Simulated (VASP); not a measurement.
# Lattice of LaP across functionals and dispersion corrections, part 3 of 3

Aim: relax LaP at several levels and hold each cell against experiment. The start is a cell from a database of measured crystal structures.

VASP 6.6.1, plane waves and PAW; the level of theory is named at each step.

So far. Step 3 (Relaxation with LDA): It ends at 26.23 Å³/atom, -4.0 % from the start, with -0.01 GPa left. The conventional cell has a = 5.943 Å. Step 4 (Relaxation with PBE): It ends at 27.67 Å³/atom, +1.2 % from the start, with 0.00 GPa left. The conventional cell has a = 6.050 Å.

### 5. Relaxation with r2SCAN (continued)

Level of this step: r2SCAN; plane waves and PAW (La, P) (VASP).

The steps of the relaxation:

| step | energy less that of the first step (eV) | largest force (eV/Å) | pressure (GPa) | volume (Å³) |
| --- | --- | --- | --- | --- |
| 1 | 0.0000 | 0.0000 | 1.65 | 54.68 |
| 2 | -0.0004 | 0.0000 | -1.46 | 56.94 |
| 3 | -0.0057 | 0.0000 | 0.00 | 55.81 |

| conventional cell, symmetrised | before | after | change |
| --- | --- | --- | --- |
| a (Å) | 6.025 | 6.066 | +0.7 % |
| b (Å) | 6.025 | 6.066 | +0.7 % |
| c (Å) | 6.025 | 6.066 | +0.7 % |
| volume (Å³/atom) | 27.34 | 27.90 | +2.1 % |

Final coordinates:

```
La P
1.0
     0.00000    3.03314    3.03314
     3.03314    0.00000    3.03314
     3.03314    3.03314    0.00000
La P
1 1
Direct
  0.00000 0.00000 0.00000
  0.50000 0.50000 0.50000
```

It ends at 27.90 Å³/atom, +2.1 % from the start, with 0.00 GPa left. The conventional cell has a = 6.066 Å.

### 6. Relaxation with PBEsol + D3(BJ)

This step: PBEsol with D3(BJ); plane waves and PAW (La, P) (VASP 6.6.1).

A dispersion term adds the long-range attraction that semilocal functionals lack. D3 with Becke-Johnson damping keeps a finite attraction at short range.

Input file INCAR:

```
SYSTEM = LaP
PREC = Accurate
ENCUT = 520
EDIFF = 1E-06
NELM = 100
ISMEAR = -1
SIGMA = 0.05
LREAL = .FALSE.
ALGO = Normal
GGA = PS
IVDW = 12
NBANDS = 14
LASPH = .TRUE.
LORBIT = 11
LWAVE = .FALSE.
LCHARG = .FALSE.
KPAR = 2
IBRION = 2
NSW = 60
ISIF = 3
EDIFFG = -0.01
```

Input file POSCAR:

```
LaP
1.0
    0.0000000000      3.0125000000      3.0125000000
    3.0125000000      0.0000000000      3.0125000000
    3.0125000000      3.0125000000      0.0000000000
La P
1 1
Direct
    0.0000000000      0.0000000000      0.0000000000
    0.5000000000      0.5000000000      0.5000000000
```

Input file KPOINTS:

```
Automatic mesh
0
Gamma
8 8 8
0 0 0
```

PAW data sets: La and P (PBE family, release 64).

Run with:

```bash
> mpirun -np 2 vasp_std
```

The log of the run:

```text
[banner, memory and clock lines left out]
running    2 mpi-ranks, on    1 nodes
[...]
[... a notice as in an earlier step ...]

 LDA part: xc-table for (Slater+PW92), standard interpolation
 POSCAR, INCAR and KPOINTS ok, starting setup
[...]
entering main loop
       N       E                     dE             d eps       ncg     rms          rms(c)
[... 15 cycles as in an earlier step ...]
   1 F= -.15056047E+02 E0= -.15054663E+02  d E =-.150560E+02
[...]
N       E                     dE             d eps       ncg     rms          rms(c)
DAV:   1    -0.149582877036E+02   -0.73940E+00   -0.27078E+01  1082   0.510E+01    0.469E+00
DAV:   2    -0.143369314988E+02    0.62136E+00   -0.16143E+00  1248   0.182E+01    0.232E+00
DAV:   3    -0.141188252552E+02    0.21811E+00   -0.10199E+00  1282   0.100E+01    0.745E-01
DAV:   4    -0.141237891856E+02   -0.49639E-02   -0.92448E-02  1382   0.323E+00    0.465E-01
[...]
DAV:   9    -0.141274447334E+02   -0.64692E-05   -0.22181E-05  1272   0.313E-02    0.566E-03
DAV:  10    -0.141274474971E+02   -0.27637E-05   -0.22176E-05  1306   0.328E-02    0.268E-03
DAV:  11    -0.141274472706E+02    0.22658E-06   -0.99932E-07   842   0.716E-03
   2 F= -.15065924E+02 E0= -.15064473E+02  d E =-.987792E-02
 trial-energy change:   -0.009878  1 .order   -0.003621   -0.158878    0.151637
 step:   0.5417(harm=  0.5117)  dis= 0.00000  next Energy=   -15.100071 (dE=-0.440E-01)
[...]
N       E                     dE             d eps       ncg     rms          rms(c)
DAV:   1    -0.143838546981E+02   -0.25641E+00   -0.54273E+00  1030   0.214E+01    0.216E+00
DAV:   2    -0.142489444869E+02    0.13491E+00   -0.49341E-01  1378   0.976E+00    0.100E+00
DAV:   3    -0.142097385988E+02    0.39206E-01   -0.17767E-01  1364   0.440E+00    0.256E-01
DAV:   4    -0.142100073283E+02   -0.26873E-03   -0.72145E-03  1410   0.747E-01    0.162E-01
[...]
DAV:   8    -0.142104631056E+02   -0.88904E-05   -0.31299E-05  1082   0.386E-02    0.930E-03
DAV:   9    -0.142104645592E+02   -0.14536E-05   -0.94531E-06  1528   0.232E-02    0.700E-03
DAV:  10    -0.142104651886E+02   -0.62937E-06   -0.48994E-07   632   0.562E-03
   3 F= -.15100676E+02 E0= -.15099000E+02  d E =-.446291E-01
[...]
reached required accuracy - stopping structural energy minimisation
```

The job ended after 18 s (2 MPI ranks of Intel Xeon 6975P-C (Granite Rapids), shared host; peak memory 0.4 GiB; 35 s of CPU time).

OUTCAR, selected parts (step 6):

```text
 Edisp (eV)   -0.93848

 Edisp (eV)   -0.89021

  Total      -0.01898    -0.01898    -0.01898     0.00000     0.00000     0.00000
  in kB      -0.58962    -0.58962    -0.58962     0.00000     0.00000     0.00000
  external pressure =       -0.59 kB  Pullay stress =        0.00 kB

 POSITION                                       TOTAL-FORCE (eV/Angst)
 -----------------------------------------------------------------------------------
      0.00000      0.00000      0.00000        -0.000000      0.000000     -0.000000
      2.95418      2.95418      2.95418         0.000000     -0.000000      0.000000
 -----------------------------------------------------------------------------------
    total drift:                                0.000000     -0.000000     -0.000000

  FREE ENERGIE OF THE ION-ELECTRON SYSTEM (eV)
  ---------------------------------------------------
  free  energy   TOTEN  =       -15.1006755943 eV

  energy  without entropy=      -15.0973241441  energy(sigma->0) =      -15.09899987

[... 2 parts as in an earlier step ...]

[... 2 further parts left out ...]
[key lines of the parts left out:]
E-fermi :   6.8889
```

It ends at 25.78 Å³/atom, -5.7 % from the start, with -0.06 GPa left. The conventional cell has a = 5.908 Å. Against plain PBEsol, the dispersion term moves a by -1.1 %.

### 7. The cells as a table

This step: relaxed cells at several levels; plane waves and PAW (VASP 6.6.1).

Derived from the runs above.

Lengths are those of the conventional cell; cost is the wall time of each run, as given at its step, times its ranks, without the set-up around it. Results by level, by row:

| level | volume (Å³/atom) | change from the start (%) | a (Å) | cost (core minutes) |
| --- | --- | --- | --- | --- |
| PBEsol | 26.69 | -2.4 | 5.977 | 0.7 |
| LDA | 26.23 | -4 | 5.943 | 0.48 |
| PBE | 27.67 | 1.2 | 6.05 | 0.567 |
| r2SCAN | 27.9 | 2.1 | 6.066 | 1.77 |
| PBEsol + D3(BJ) | 25.78 | -5.7 | 5.908 | 0.6 |

### 8. Outcome

- volume, PBEsol: 26.69 Å³/atom
- volume, LDA: 26.23 Å³/atom
- volume, PBE: 27.67 Å³/atom
- volume, r2SCAN: 27.90 Å³/atom
- volume, PBEsol + D3(BJ): 25.78 Å³/atom

**Reading.** For LaP the levels give volumes between 25.78 Å³/atom (PBEsol + D3(BJ)) and 27.90 Å³/atom (r2SCAN), a spread of 8.2 %, while the cost of the finished runs spans a factor of 3.7. Against the volume of the start, a cell from experiment, PBE comes nearest (+1.2 %) and PBEsol + D3(BJ) lies farthest (-5.7 %); thermal expansion is in that cell alone. Within 2 % of it: PBE. The costs hold the number of ionic steps as well as the price of the functional. Adding D3(BJ) to PBEsol changes the volume by -3.4 % (a by -1.1 %). Within 0.02 Å all end in space group Fm-3m; the runs can't lower the symmetry of the start. The k-sampling is coarse for a metal, so the Fermi level, pressures and the shape of the cell carry errors. Each is a single relaxation on the plane waves of the start cell, so larger changes of volume carry a basis-set error that was not tested here. Zero-point and thermal expansion are not included.

[Lines on the potential files, build, host, timing and source positions are cut from VASP's logs without a mark.]

[Logs are printed without paths, hosts, clocks, repeated set-up lines and the standing remarks that a program may print on its own settings, such as how far it seeks lower states.]

[Hosts, paths, dates, database ids (printed as entryN), source tags and the programs' standing remarks are cut or masked in the printed files.]

[A measured line is paired with the nearest computed mode of its activity, which favours agreement.]

[In band tables of VASP the shares of atoms and orbitals are scaled to a sum of 1 inside the atoms' spheres.]
